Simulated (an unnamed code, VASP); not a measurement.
# ZrSe2: VASP beside the unnamed code, part 2 of 2

Wanted: the spread between two codes on one cell, functional and k mesh. The cell is taken from a series of runs on this material, whose earlier steps may have relaxed, scaled, displaced or heated it; both programs get it as it stands.

VASP 6.6.1 and the unnamed code.

So far: Starting point; the unnamed code: zone-centre phonons, LDA.

## Step 3: VASP: zone-centre phonons, LDA

Level of this step: LDA; plane waves and PAW (Zr_sv, Se) (VASP).

The same cell, functional (in two slightly different forms), mesh and smearing now go to VASP, with its own data sets.

Lines of VASP's logs that name or quote its potential files are left out.

The input, INCAR:

```
SYSTEM = ZrSe2
PREC = Accurate
ENCUT = 500
EDIFF = 1E-08
NELM = 120
ISMEAR = 0
SIGMA = 0.1
LREAL = .FALSE.
ALGO = Normal
GGA = CA
NBANDS = 18
LASPH = .TRUE.
LORBIT = 11
LWAVE = .FALSE.
LCHARG = .FALSE.
ISIF = 2
IBRION = 8
GGA_COMPAT = .FALSE.
KPAR = 2
```

The input, POSCAR:

```
ZrSe2
1.0
    3.6957583858      0.0000000000      0.0000000000
   -1.8478791929      3.2006206484      0.0000000000
    0.0000000000      0.0000000000      5.9453544690
Zr Se
1 2
Direct
    0.0000000000      0.0000000000      0.0000000000
    0.6666666667      0.3333333333      0.7337010855
    0.3333333333      0.6666666667      0.2662989145
```

The input, KPOINTS:

```
Automatic mesh
0
Gamma
9 9 4
0 0 0
```

The projector-augmented-wave data sets are Zr_sv and Se (LDA family, release 64).

The run is started by

```bash
$ mpirun -np 2 vasp_std
```

Numbers of over 12 decimals in the logs are rounded to 6 here.

Log:

```text
[banner, memory and clock lines left out]
running    2 mpi-ranks, on    1 nodes
 distrk:  each k-point on    1 cores,    2 groups
 distr:  one band on    1 cores,    1 groups

 POSCAR found type information on POSCAR ZrSe
 POSCAR found :  2 types and       3 ions
 LDA part: xc-table for (Slater(with rela. corr.)+CA(PZ))
 , standard interpolation
 POSCAR, INCAR and KPOINTS ok, starting setup
 FFT: planning ... GRIDC
 FFT: planning ... GRID_SOFT
 FFT: planning ... GRID
 WAVECAR not read
 entering main loop
       N       E                     dE             d eps       ncg     rms          rms(c)
DAV:   1     0.161427261799E+03    0.16143E+03   -0.11514E+04  1548   0.119E+03
DAV:   2    -0.135663401358E+02   -0.17499E+03   -0.17149E+03  1966   0.280E+02
DAV:   3    -0.228234064352E+02   -0.92571E+01   -0.92006E+01  2492   0.587E+01
DAV:   4    -0.231217113588E+02   -0.29830E+00   -0.29798E+00  2204   0.831E+00
DAV:   5    -0.231259978993E+02   -0.42865E-02   -0.42858E-02  2298   0.907E-01    0.145E+01
DAV:   6    -0.217562710866E+02    0.13697E+01   -0.51769E+00  1754   0.123E+01    0.599E+00
DAV:   7    -0.216691100746E+02    0.87161E-01   -0.48260E-01  1774   0.384E+00    0.293E+00
DAV:   8    -0.216570390388E+02    0.12071E-01   -0.10139E-01  2100   0.176E+00    0.507E-01
DAV:   9    -0.216558983178E+02    0.11407E-02   -0.13541E-02  1744   0.852E-01    0.236E-01
DAV:  10    -0.216558651183E+02    0.33199E-04   -0.21597E-03  2146   0.277E-01    0.101E-01
DAV:  11    -0.216557957572E+02    0.69361E-04   -0.31443E-04  1782   0.966E-02    0.262E-02
DAV:  12    -0.216557965810E+02   -0.82379E-06   -0.14508E-05  2328   0.273E-02    0.655E-03
DAV:  13    -0.216557963021E+02    0.27891E-06   -0.20803E-06  1768   0.843E-03    0.333E-03
DAV:  14    -0.216557963218E+02   -0.19674E-07   -0.21763E-07  2188   0.293E-03    0.138E-03
DAV:  15    -0.216557963080E+02    0.13777E-07   -0.60959E-08  1794   0.172E-03    0.398E-04
DAV:  16    -0.216557963088E+02   -0.75238E-09   -0.47667E-09   994   0.423E-04
   1 F= -.21655796E+02 E0= -.21654485E+02  d E =-.262305E-02
 Linear response reoptimize wavefunctions to high precision
DAV:   1    -0.216557963089E+02   -0.15734E-09   -0.64789E-10  1092   0.169E-04
DAV:   2    -0.216557963089E+02   -0.12960E-10   -0.13984E-10   960   0.705E-05
 Linear response DOF=           4
 Linear response progress:
  Degree of freedom:   1/  4
       N       E                     dE             d eps       ncg     rms          rms(c)
RMM:   1    -0.708592724490E+00   -0.70859E+00    0.31274E+00  3773   0.149E+01
RMM:   2    -0.656148512573E+00    0.52444E-01   -0.21271E-01  5427   0.285E+00    0.208E-01
RMM:   3    -0.658383453029E+00   -0.22349E-02   -0.37632E-02  6363   0.852E-01    0.806E-02
RMM:   4    -0.660718749842E+00   -0.23353E-02   -0.74338E-03  8014   0.290E-01    0.512E-02
RMM:   5    -0.661068328392E+00   -0.34958E-03   -0.49344E-04  8007   0.917E-02    0.166E-02
RMM:   6    -0.661033392786E+00    0.34936E-04   -0.92564E-05  8444   0.411E-02    0.183E-03
RMM:   7    -0.661005374739E+00    0.28018E-04   -0.31793E-05  8489   0.207E-02    0.149E-03
RMM:   8    -0.661010967522E+00   -0.55928E-05   -0.15993E-05  8805   0.123E-02    0.689E-04
RMM:   9    -0.661018944269E+00   -0.79767E-05   -0.11630E-05  8756   0.824E-03    0.154E-04
RMM:  10    -0.661020257625E+00   -0.13134E-05   -0.64938E-06  8966   0.586E-03    0.915E-05
RMM:  11    -0.661019840461E+00    0.41716E-06   -0.44914E-06  9089   0.455E-03    0.165E-04
RMM:  12    -0.661020410182E+00   -0.56972E-06   -0.36929E-06  8940   0.363E-03    0.185E-04
RMM:  13    -0.661021104760E+00   -0.69458E-06   -0.29890E-06  9023   0.302E-03    0.214E-04
RMM:  14    -0.661022660457E+00   -0.15557E-05   -0.22168E-06  8665   0.257E-03    0.210E-04
RMM:  15    -0.661023336968E+00   -0.67651E-06   -0.20222E-06  9007   0.220E-03    0.228E-04
RMM:  16    -0.661022628179E+00    0.70879E-06   -0.15260E-06  8426   0.193E-03    0.264E-04
RMM:  17    -0.661024889318E+00   -0.22611E-05   -0.13711E-06  7750   0.174E-03    0.231E-04
 first order change of Fermi-energy   0.71609E-04
 force on displaced ion       1 direction 1 :  -3.132   0.000   0.000
 Linear response progress:
  Degree of freedom:   2/  4
       N       E                     dE             d eps       ncg     rms          rms(c)
RMM:   1    -0.782240459836E+00   -0.78224E+00    0.34839E+00  1746   0.153E+01
RMM:   2    -0.731967959056E+00    0.50273E-01   -0.18894E-01  2479   0.264E+00    0.219E-01
RMM:   3    -0.734635348119E+00   -0.26674E-02   -0.41205E-02  2978   0.784E-01    0.885E-02
RMM:   4    -0.737634412518E+00   -0.29991E-02   -0.10060E-02  3612   0.267E-01    0.674E-02
RMM:   5    -0.737890824008E+00   -0.25641E-03   -0.21591E-04  3582   0.622E-02    0.346E-02
RMM:   6    -0.737922511428E+00   -0.31687E-04   -0.51366E-05  3531   0.326E-02    0.449E-03
RMM:   7    -0.737889684852E+00    0.32827E-04   -0.16156E-05  3763   0.156E-02    0.125E-03
RMM:   8    -0.737896719325E+00   -0.70345E-05   -0.12927E-05  3798   0.788E-03    0.845E-04
RMM:   9    -0.737898881369E+00   -0.21620E-05   -0.10395E-05  3841   0.447E-03    0.299E-04
RMM:  10    -0.737898844666E+00    0.36704E-07   -0.66228E-06  4032   0.288E-03    0.144E-04
RMM:  11    -0.737898313958E+00    0.53071E-06   -0.82151E-06  4095   0.207E-03    0.799E-05
RMM:  12    -0.737897656312E+00    0.65765E-06   -0.70434E-06  3968   0.158E-03    0.523E-05
RMM:  13    -0.737897745460E+00   -0.89148E-07   -0.52879E-06  3987   0.124E-03    0.130E-05
RMM:  14    -0.737897873855E+00   -0.12839E-06   -0.46346E-06  4090   0.101E-03    0.151E-05
[...]
RMM:  22    -0.737898442669E+00   -0.15845E-06   -0.68762E-07  3874   0.361E-04    0.140E-05
RMM:  23    -0.737898560007E+00   -0.11734E-06   -0.58231E-07  3945   0.328E-04    0.987E-06
RMM:  24    -0.737898636346E+00   -0.76339E-07   -0.88836E-07  3951   0.300E-04    0.751E-06
RMM:  25    -0.737898684653E+00   -0.48307E-07   -0.53940E-07  3987   0.275E-04    0.629E-06
RMM:  26    -0.737898725707E+00   -0.41054E-07   -0.41583E-07  3979   0.254E-04    0.520E-06
RMM:  27    -0.737898739102E+00   -0.13396E-07   -0.40416E-07  3768   0.236E-04    0.537E-06
RMM:  28    -0.737898742498E+00   -0.33954E-08   -0.34571E-07  3484   0.220E-04    0.635E-06
RMM:  29    -0.737898763922E+00   -0.21424E-07   -0.32528E-07  3735   0.207E-04    0.582E-06
 first order change of Fermi-energy  -0.82155E-04
 force on displaced ion       1 direction 3 :  -0.000  -0.000 -13.715
 Linear response progress:
  Degree of freedom:   3/  4
       N       E                     dE             d eps       ncg     rms          rms(c)
RMM:   1    -0.872980975000E-01   -0.87298E-01   -0.23568E-02 15058   0.132E+00
RMM:   2    -0.804368404931E-01    0.68613E-02   -0.57526E-03 11416   0.373E-01    0.979E-02
RMM:   3    -0.807789067382E-01   -0.34207E-03   -0.97009E-04 12660   0.126E-01    0.549E-02
RMM:   4    -0.811929003679E-01   -0.41399E-03   -0.26460E-04 12203   0.745E-02    0.106E-02
RMM:   5    -0.811817411424E-01    0.11159E-04   -0.75028E-05 13544   0.302E-02    0.529E-03
RMM:   6    -0.811991828134E-01   -0.17442E-04   -0.10996E-05 14652   0.127E-02    0.264E-03
RMM:   7    -0.812047586826E-01   -0.55759E-05    0.15362E-06 14712   0.560E-03    0.161E-03
RMM:   8    -0.812078281094E-01   -0.30694E-05   -0.54263E-06 14833   0.291E-03    0.435E-04
RMM:   9    -0.812088980559E-01   -0.10699E-05    0.54854E-06 15355   0.142E-03    0.245E-04
RMM:  10    -0.812092360397E-01   -0.33798E-06   -0.11751E-06 15415   0.739E-04    0.679E-05
RMM:  11    -0.812093221616E-01   -0.86122E-07    0.15097E-06 15609   0.399E-04    0.683E-05
RMM:  12    -0.812093794653E-01   -0.57304E-07   -0.43987E-07 14850   0.248E-04    0.364E-05
RMM:  13    -0.812093217662E-01    0.57699E-07    0.33428E-07 15342   0.166E-04    0.141E-05
RMM:  14    -0.812093526213E-01   -0.30855E-07   -0.19071E-07 15233   0.121E-04    0.610E-06
RMM:  15    -0.812093619816E-01   -0.93603E-08    0.40108E-08 15569   0.950E-05    0.455E-06
 first order change of Fermi-energy  -0.11934E-04
 force on displaced ion       2 direction 1 :  -3.858  -0.001  -0.001
 Linear response progress:
  Degree of freedom:   4/  4
       N       E                     dE             d eps       ncg     rms          rms(c)
RMM:   1    -0.108136276735E+00   -0.10814E+00   -0.14334E-02  3884   0.133E+00
RMM:   2    -0.998751443356E-01    0.82611E-02   -0.51081E-03  2984   0.362E-01    0.175E-01
RMM:   3    -0.100053444739E+00   -0.17830E-03   -0.78692E-04  3179   0.118E-01    0.115E-01
RMM:   4    -0.100217304129E+00   -0.16386E-03   -0.22581E-04  3315   0.605E-02    0.443E-02
RMM:   5    -0.100305434945E+00   -0.88131E-04   -0.69683E-05  3429   0.333E-02    0.106E-02
RMM:   6    -0.100300172217E+00    0.52627E-05   -0.18912E-05  3629   0.151E-02    0.422E-03
RMM:   7    -0.100295073014E+00    0.50992E-05   -0.53065E-06  3555   0.775E-03    0.114E-03
RMM:   8    -0.100294194500E+00    0.87851E-06   -0.38521E-06  3701   0.350E-03    0.634E-04
RMM:   9    -0.100295644755E+00   -0.14503E-05   -0.12859E-06  3650   0.195E-03    0.143E-04
RMM:  10    -0.100295802180E+00   -0.15743E-06    0.18328E-07  3902   0.938E-04    0.579E-05
RMM:  11    -0.100295861171E+00   -0.58991E-07   -0.12308E-06  3823   0.493E-04    0.348E-05
RMM:  12    -0.100295895199E+00   -0.34028E-07   -0.11842E-07  3799   0.292E-04    0.221E-05
RMM:  13    -0.100295880642E+00    0.14557E-07   -0.66391E-07  3788   0.187E-04    0.125E-05
RMM:  14    -0.100295888719E+00   -0.80774E-08   -0.23624E-07  3884   0.127E-04    0.114E-05
RMM:  15    -0.100295914834E+00   -0.26115E-07   -0.43238E-07  3707   0.104E-04    0.411E-06
RMM:  16    -0.100295918158E+00   -0.33236E-08   -0.16260E-07  3837   0.860E-05    0.248E-06
RMM:  17    -0.100295922707E+00   -0.45487E-08   -0.33077E-07  3640   0.785E-05    0.257E-06
RMM:  18    -0.100295924753E+00   -0.20461E-08   -0.64907E-08  3644   0.749E-05    0.209E-06
 first order change of Fermi-energy   0.49887E-02
 force on displaced ion       2 direction 3 :   0.000  -0.000  -8.934
 Linear response finished
```

From OUTCAR (step 3):

```text
ion  position               nearest neighbor table
   1  0.000  0.000  0.000-   2 2.66   3 2.66   2 2.66   3 2.66   2 2.66   3 2.66
   2  0.667  0.333  0.734-   1 2.66   1 2.66   1 2.66
   3  0.333  0.667  0.266-   1 2.66   1 2.66   1 2.66

  LATTYP: Found a hexagonal cell.
 ALAT       =     3.6957583858
 C/A-ratio  =     1.6086967405

 Subroutine GETGRP returns: Found 12 space group operations
 (whereof 12 operations were pure point group operations)

The static configuration has the point symmetry D_3d.

 Found     43 irreducible k-points:

   k-points           NKPTS =     43   k-points in BZ     NKDIM =     43   number of bands    NBANDS=     18

   dimension x,y,z NGX =    28 NGY =   28 NGZ =   48
   dimension x,y,z NGXF=    56 NGYF=   56 NGZF=   96

   ENCUT  =  500.0 eV  36.75 Ry    6.06 a.u.   6.74  6.74 10.84*2*pi/ulx,y,z

   NELECT =      24.0000    total number of electrons

 k-points in reciprocal lattice and weights: Automatic mesh
   0.00000000  0.00000000  0.00000000       0.003
   0.11111111 -0.00000000  0.00000000       0.019
   0.22222222  0.00000000  0.00000000       0.019
   0.33333333 -0.00000000  0.00000000       0.019
   0.44444444  0.00000000  0.00000000       0.019
   0.11111111  0.11111111  0.00000000       0.019
   0.22222222  0.11111111  0.00000000       0.037
   0.33333333  0.11111111  0.00000000       0.037
   0.44444444  0.11111111  0.00000000       0.019
[...]
0.33333333  0.22222222  0.50000000       0.037
   0.33333333  0.33333333  0.50000000       0.006

 average (electrostatic) potential at core
       1 -78.6818       2 -58.6593       3 -58.6593

  Total        0.0660578      0.0660578      0.0863958     -0.0000000      0.0000000      0.0000000
  in kB        1.5049405      1.5049405      1.9682828     -0.0000000      0.0000000      0.0000000
  external PRESSURE =       1.6593879 kB  Pullay stress =       0.0000000 kB

  energy-cutoff  :      500.00
  volume of cell :       70.33
      direct lattice vectors                 reciprocal lattice vectors
     3.695758386  0.000000000  0.000000000     0.270580459  0.156219701  0.000000000
    -1.847879193  3.200620648  0.000000000     0.000000000  0.312439402  0.000000000
     0.000000000  0.000000000  5.945354469     0.000000000  0.000000000  0.168198550

 POSITION                                       TOTAL-FORCE (eV/Angst)
 -----------------------------------------------------------------------------------
      0.00000      0.00000      0.00000        -0.000000      0.000000      0.000000
      1.84788      1.06687      4.36211         0.000000     -0.000000     -0.035036
     -0.00000      2.13375      1.58324        -0.000000      0.000000      0.035036
 -----------------------------------------------------------------------------------
    total drift:                                0.000000      0.000000      0.000000

 Eigenvectors and eigenvalues of the dynamical matrix
 ----------------------------------------------------

   1 f  =    7.613038 THz    47.834128 2PiTHz  253.943611 cm-1    31.484981 meV
             X         Y         Z           dx          dy          dz
      0.000000  0.000000  0.000000     0.000000    0.000000   -0.796225
      1.847879  1.066874  4.362113     0.000000    0.000000    0.427800
     -0.000000  2.133747  1.583241    -0.000000   -0.000000    0.427800

   2 f  =    5.838745 THz    36.685918 2PiTHz  194.759578 cm-1    24.147099 meV
             X         Y         Z           dx          dy          dz
      0.000000  0.000000  0.000000     0.000000   -0.000000    0.000000
      1.847879  1.066874  4.362113     0.000000    0.000000    0.707107
     -0.000000  2.133747  1.583241    -0.000000   -0.000000   -0.707107

   3 f  =    4.375988 THz    27.495145 2PiTHz  145.967256 cm-1    18.097625 meV
             X         Y         Z           dx          dy          dz
      0.000000  0.000000  0.000000    -0.000000    0.000000    0.000000
      1.847879  1.066874  4.362113     0.000007   -0.707107    0.000000
     -0.000000  2.133747  1.583241    -0.000007    0.707107    0.000000

   4 f  =    4.375988 THz    27.495145 2PiTHz  145.967256 cm-1    18.097625 meV
             X         Y         Z           dx          dy          dz
      0.000000  0.000000  0.000000    -0.000000    0.000000   -0.000000
      1.847879  1.066874  4.362113    -0.707107   -0.000007    0.000000
     -0.000000  2.133747  1.583241     0.707107    0.000007   -0.000000

   5 f  =    3.623178 THz    22.765096 2PiTHz  120.856194 cm-1    14.984252 meV
             X         Y         Z           dx          dy          dz
      0.000000  0.000000  0.000000    -0.000007   -0.799478    0.000000
      1.847879  1.066874  4.362113     0.000004    0.424756    0.000000
     -0.000000  2.133747  1.583241     0.000004    0.424756    0.000000

   6 f  =    3.623178 THz    22.765096 2PiTHz  120.856194 cm-1    14.984252 meV
             X         Y         Z           dx          dy          dz
      0.000000  0.000000  0.000000     0.799478   -0.000007    0.000000
      1.847879  1.066874  4.362113    -0.424756    0.000004   -0.000000
     -0.000000  2.133747  1.583241    -0.424756    0.000004    0.000000

   7 f/i=    0.000980 THz     0.006159 2PiTHz    0.032697 cm-1     0.004054 meV
             X         Y         Z           dx          dy          dz
      0.000000  0.000000  0.000000     0.000000   -0.000000   -0.605001
      1.847879  1.066874  4.362113     0.000000   -0.000000   -0.563016
     -0.000000  2.133747  1.583241     0.000000   -0.000000   -0.563016

   8 f/i=    0.020017 THz     0.125768 2PiTHz    0.667681 cm-1     0.082782 meV
             X         Y         Z           dx          dy          dz
      0.000000  0.000000  0.000000    -0.594019    0.089313   -0.000000
      1.847879  1.066874  4.362113    -0.559033    0.084053   -0.000000
     -0.000000  2.133747  1.583241    -0.559033    0.084053   -0.000000

   9 f/i=    0.020017 THz     0.125768 2PiTHz    0.667681 cm-1     0.082782 meV
             X         Y         Z           dx          dy          dz
      0.000000  0.000000  0.000000    -0.089313   -0.594019    0.000000
      1.847879  1.066874  4.362113    -0.084053   -0.559033    0.000000
     -0.000000  2.133747  1.583241    -0.084053   -0.559033    0.000000

 ELASTIC MODULI CONTR FROM IONIC RELAXATION (kBar)
 Direction    XX          YY          ZZ          XY          YZ          ZX
 --------------------------------------------------------------------------------
 XX        -481.7806   -268.6351   -584.3892      0.0000    267.1078     -0.0000
 YY        -268.6351   -481.7806   -584.3892     -0.0000   -267.1078      0.0000
 ZZ        -584.3892   -584.3892   -910.1908      0.0000      0.0000     -0.0000
 XY           0.0000     -0.0000      0.0000   -106.5727     -0.0000    244.1122
 YZ         267.1078   -267.1078      0.0000     -0.0000   -669.4640      0.0000
 ZX          -0.0000      0.0000     -0.0000    244.1122      0.0000   -559.1561
 --------------------------------------------------------------------------------
```

## Step 4: Differences

Known differences besides the potentials themselves: the two LDA forms differ slightly; the data sets hold 44 valence electrons in the unnamed code (on its default PAW (the set named soft_2) files) and 24 in VASP; the cutoff is 260 eV in the unnamed code and 500 eV in VASP; VASP's log shows a relativistic correction to its local exchange, the unnamed code's none; the unnamed code's log warns that its cutoff lies below the recommended one. Total energies have different zeros and are not compared.

The two programs side by side:

```
                  quantity  unnamed  VASP  difference
optical mode 1 to 2 (cm⁻¹)   114.8  120.9     -5.00 %
optical mode 3 to 4 (cm⁻¹)   145.1  146.0     -0.57 %
     optical mode 5 (cm⁻¹)   192.8  194.8     -1.00 %
     optical mode 6 (cm⁻¹)   252.0  253.9     -0.78 %
```

Modes are paired by rising frequency, not by their patterns, so a pair may set unlike modes beside each other; they are those without the splitting of longitudinal modes.

## Step 5: Outcome

```yaml
r_m_s_difference_of_the_optical_zone_centre_modes_each_program_s_sorted_by_frequency_zone_centre_phonons_lda: 3.7 cm⁻¹
difference_in_optical_mode_1_to_2_zone_centre_phonons_lda: -5.0 %
```

In words: The r.m.s. difference of the optical zone-centre modes, each program's sorted by frequency is 3.7 cm⁻¹ (zone-centre phonons, LDA). The data sets hold unlike numbers of valence electrons (44 in the unnamed code and 24 in VASP), so part of the differences may come from the potentials. Among the rows given in per cent, the largest difference of the zone-centre phonons, LDA pair is in optical mode 1 to 2, -5.0 %. Such differences can come from data sets, numerical settings and the points named under the comparisons, not from the functional's error against experiment.

[Lines on the potential files, build, host, timing and source positions are cut from VASP's logs without a mark.]

[Logs are printed without paths, hosts, clocks, repeated set-up lines and the standing remarks that a program may print on its own settings, such as how far it seeks lower states.]

[Hosts, paths, dates, database ids (printed as entryN), source tags and the programs' standing remarks are cut or masked in the printed files.]

[VASP runs that did not converge can be left out without a line of their own.]
